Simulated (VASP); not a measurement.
# SrMg (Pm-3m) in VASP: a series of runs

Runs on SrMg. Level: PBEsol. Tasks: vibrations by perturbation theory.

Everything below comes from runs of VASP 6.6.1. Logs are shortened: lines on timing, memory, paths and dates and some standing lists are left out, and cuts for length are marked.

## Step 1: The cell of the first run

Symmetry: Pm-3m, No. 221, cubic system. The conventional cell has a = 4.104 Å, b = 4.104 Å, c = 4.104 Å, α = 90.00°, β = 90.00°, γ = 90.00°. Sr (site symmetry m-3m) has 8 Mg at 3.55 Å and 6 Sr at 4.10 Å within 4.7 Å. Mg (site symmetry m-3m) has 8 Sr at 3.55 Å and 6 Mg at 4.10 Å within 4.7 Å.

## Step 2: Vibrations by perturbation theory, PBEsol (34.56 Å³/atom)

Input file INCAR:

```
PREC = Accurate ; ENCUT = 520
EDIFF = 1E-8 ; ISMEAR = -1
SIGMA = 0.08 ; LREAL = False
LASPH = True ; NELM = 100
ALGO = Normal ; ISIF = 2
LWAVE = False ; LCHARG = False
GGA = PS ; NBANDS = 13
IBRION = 8 ; NSW = 1
```

Input file KPOINTS:

```
Automatic mesh
0
Gamma
  10 10 10
```

Input file POSCAR:

```
SrMg
1.0
    4.1040104142      0.0000000000      0.0000000000
    0.0000000000      4.1040104142      0.0000000000
    0.0000000000      0.0000000000      4.1040104142
Sr Mg
1 1
Direct
    0.5000000000      0.5000000000      0.5000000000
    0.0000000000      0.0000000000      0.0000000000
```

Potentials or basis: VASP PAW PBE potentials, release 64 (Sr_sv, Mg).

On the command line:

```
cat potpaw_PBE.64/Sr_sv/POTCAR potpaw_PBE.64/Mg/POTCAR > POTCAR
mpirun -np 1 vasp_std > vasp.out
```

OUTCAR:

```text
PREC = Accurate
   ENCUT = 520
   EDIFF = 1E-8
   ISMEAR = -1
   LREAL = False
   LASPH = True
   NELM = 100
   ISIF = 2
   GGA = PS
   IBRION = 8
   NSW = 1

 ion  position               nearest neighbor table
   1  0.500  0.500  0.500-   2 3.55   2 3.55   2 3.55   2 3.55   2 3.55   2 3.55   2 3.55   2 3.55

   2  0.000  0.000  0.000-   1 3.55   1 3.55   1 3.55   1 3.55   1 3.55   1 3.55   1 3.55   1 3.55

  LATTYP: Found a simple cubic cell.
 ALAT       =     4.1040104142

  Lattice vectors:

 A1 = (   4.1040104142,   0.0000000000,   0.0000000000)
 A2 = (   0.0000000000,   4.1040104142,   0.0000000000)
 A3 = (   0.0000000000,   0.0000000000,   4.1040104142)

Analysis of symmetry for initial positions (statically):
=====================================================================
 Subroutine PRICEL returns:
 Original cell was already a primitive cell.

 Routine SETGRP: Setting up the symmetry group for a
 simple cubic supercell.

 Subroutine GETGRP returns: Found 48 space group operations
 (whereof 48 operations were pure point group operations)
 out of a pool of 48 trial point group operations.

The static configuration has the point symmetry O_h .

Analysis of symmetry for dynamics (positions and initial velocities):
=====================================================================
 Subroutine PRICEL returns:
 Original cell was already a primitive cell.

 Routine SETGRP: Setting up the symmetry group for a
 simple cubic supercell.

 Subroutine GETGRP returns: Found 48 space group operations
 (whereof 48 operations were pure point group operations)
 out of a pool of 48 trial point group operations.

The dynamic configuration has the point symmetry O_h .

 Subroutine INISYM returns: Found 48 space group operations
 (whereof 48 operations are pure point group operations),
 and found     1 'primitive' translations

----------------------------------------------------------------------------------------

                                     Primitive cell

  volume of cell :      69.1234
[... 543 lines left out ...]
 -----------------------------------------------------------------------------
  energy-cutoff  :      520.00
  volume of cell :       69.12
      direct lattice vectors                 reciprocal lattice vectors
     4.104010414  0.000000000  0.000000000     0.243664099  0.000000000  0.000000000
     0.000000000  4.104010414  0.000000000     0.000000000  0.243664099  0.000000000
     0.000000000  0.000000000  4.104010414     0.000000000  0.000000000  0.243664099

 POSITION                                       TOTAL-FORCE (eV/Angst)
 -----------------------------------------------------------------------------------
      2.05201      2.05201      2.05201         0.000000      0.000000      0.000000
      0.00000      0.00000      0.00000         0.000000      0.000000      0.000000
 -----------------------------------------------------------------------------------
    total drift:                                0.000000     -0.000000     -0.000000

  FREE ENERGIE OF THE ION-ELECTRON SYSTEM (eV)
  ---------------------------------------------------
  free  energy   TOTEN  =        -3.7038686229 eV

  energy  without entropy=       -3.6704432786  energy(sigma->0) =       -3.68715595

[... ionic steps 2 to 3 ...]

--------------------------------------- Ionic step        4  -------------------------------------------

------------------------ aborting loop because EDIFF is reached ----------------------------------------

[... ionic steps 5 to 6 ...]

--------------------------------------- Ionic step        7  -------------------------------------------

 Free energy of the ion-electron system (eV)
  ---------------------------------------------------
  ---------------------------------------------------
  free energy    TOTEN  =        -0.00222169 eV

  energy without entropy =       -0.00222169

------------------------ aborting loop because EDIFF is reached ----------------------------------------

 INTERNAL STRAIN TENSOR  FOR ION    2  DIRECTION 1   (eV/Angst):
 -----------------------------------------------------------------------------
    -0.00730  0.00000  0.00000
     0.00000  0.00582 -0.00000
     0.00000 -0.00000  0.00582

 INTERNAL STRAIN TENSOR FOR ION    2 for displacements in x,y,z  (eV/Angst):
          X           Y           Z          XY          YZ          ZX
  --------------------------------------------------------------------------------
  x     0.00000     0.00000     0.00000     0.00000     0.00000     0.00000
  y     0.00000     0.00000     0.00000     0.00000     0.00000     0.00000
  z     0.00000     0.00000     0.00000     0.00000     0.00000     0.00000

 SECOND DERIVATIVES (NOT SYMMETRIZED)
 ------------------------------------
               1X          1Y          1Z          2X          2Y          2Z
  1X    -2.173759    0.000000    0.000000    2.173759   -0.000000   -0.000000
  1Y    -0.000000   -2.173759   -0.000000    0.000000    2.173759    0.000000
  1Z    -0.000000   -0.000000   -2.173759    0.000000    0.000000    2.173759
  2X     2.172868    0.000000   -0.000000   -2.172868   -0.000000    0.000000
  2Y     0.000000    2.172868   -0.000000   -0.000000   -2.172868    0.000000
  2Z    -0.000000   -0.000000    2.172868    0.000000    0.000000   -2.172868

 Eigenvectors and eigenvalues of the dynamical matrix
 ----------------------------------------------------

   1 f  =    5.283246 THz    33.195617 2PiTHz  176.230133 cm-1    21.849742 meV
             X         Y         Z           dx          dy          dz
      2.052005  2.052005  2.052005     0.000000    0.466073    0.000000
      0.000000  0.000000  0.000000    -0.000000   -0.884746    0.000000
[... 21 lines left out ...]
   6 f/i=    0.000446 THz     0.002804 2PiTHz    0.014884 cm-1     0.001845 meV
             X         Y         Z           dx          dy          dz
      2.052005  2.052005  2.052005    -0.235159    0.343344   -0.780763
      0.000000  0.000000  0.000000    -0.123879    0.180869   -0.411296

--------------------------------------------------------------------------------------------------------

 ELASTIC MODULI CONTR FROM IONIC RELAXATION (kBar)
 Direction    XX          YY          ZZ          XY          YZ          ZX
 --------------------------------------------------------------------------------
 XX           0.0000      0.0000      0.0000      0.0000      0.0000      0.0000
 YY           0.0000      0.0000      0.0000      0.0000      0.0000      0.0000
 ZZ           0.0000      0.0000      0.0000      0.0000      0.0000      0.0000
 XY           0.0000      0.0000      0.0000      0.0000      0.0000      0.0000
 YZ           0.0000      0.0000      0.0000      0.0000      0.0000      0.0000
 ZX           0.0000      0.0000      0.0000      0.0000      0.0000      0.0000
 --------------------------------------------------------------------------------
```

stdout:

```text
POSCAR found type information on POSCAR SrMg
 POSCAR found :  2 types and       2 ions
 scaLAPACK will be used
 -----------------------------------------------------------------------------
|                                                                             |
|                                                                             |
|     You enforced a specific xc type in the INCAR file but a different       |
|     I HOPE YOU KNOW WHAT YOU ARE DOING!                                     |
|                                                                             |
 -----------------------------------------------------------------------------

 LDA part: xc-table for (Slater+PW92), standard interpolation
 POSCAR, INCAR and KPOINTS ok, starting setup
 FFT: planning ... GRIDC
 FFT: planning ... GRID_SOFT
 FFT: planning ... GRID
 WAVECAR not read
 entering main loop
 Linear response reoptimize wavefunctions to high precision
 Linear response DOF=           2
 Linear response progress:
 first order change of Fermi-energy  -0.18603E-04
 force on displaced ion       1 direction 1 :  -2.174   0.000  -0.000
 Linear response progress:
 first order change of Fermi-energy  -0.11400E-03
 force on displaced ion       2 direction 1 :  -2.173   0.000  -0.000
 Linear response finished
```

It took 9.7 min on 1 thread of Intel Xeon 8259CL, shared host; peak memory 0.4 GiB.

What came out:

* Highest phonon frequency at Γ: 176 cm⁻¹

Phonon frequencies in cm⁻¹ (negative: imaginary):
| q point | frequencies |
| --- | --- |
| (0.000, 0.000, 0.000) | 0 0 0 176 176 176 |

Caveat: the PAW data sets were made with another functional, which shifts forces and pressure a little.

(Part 1 of 2 ends here.)
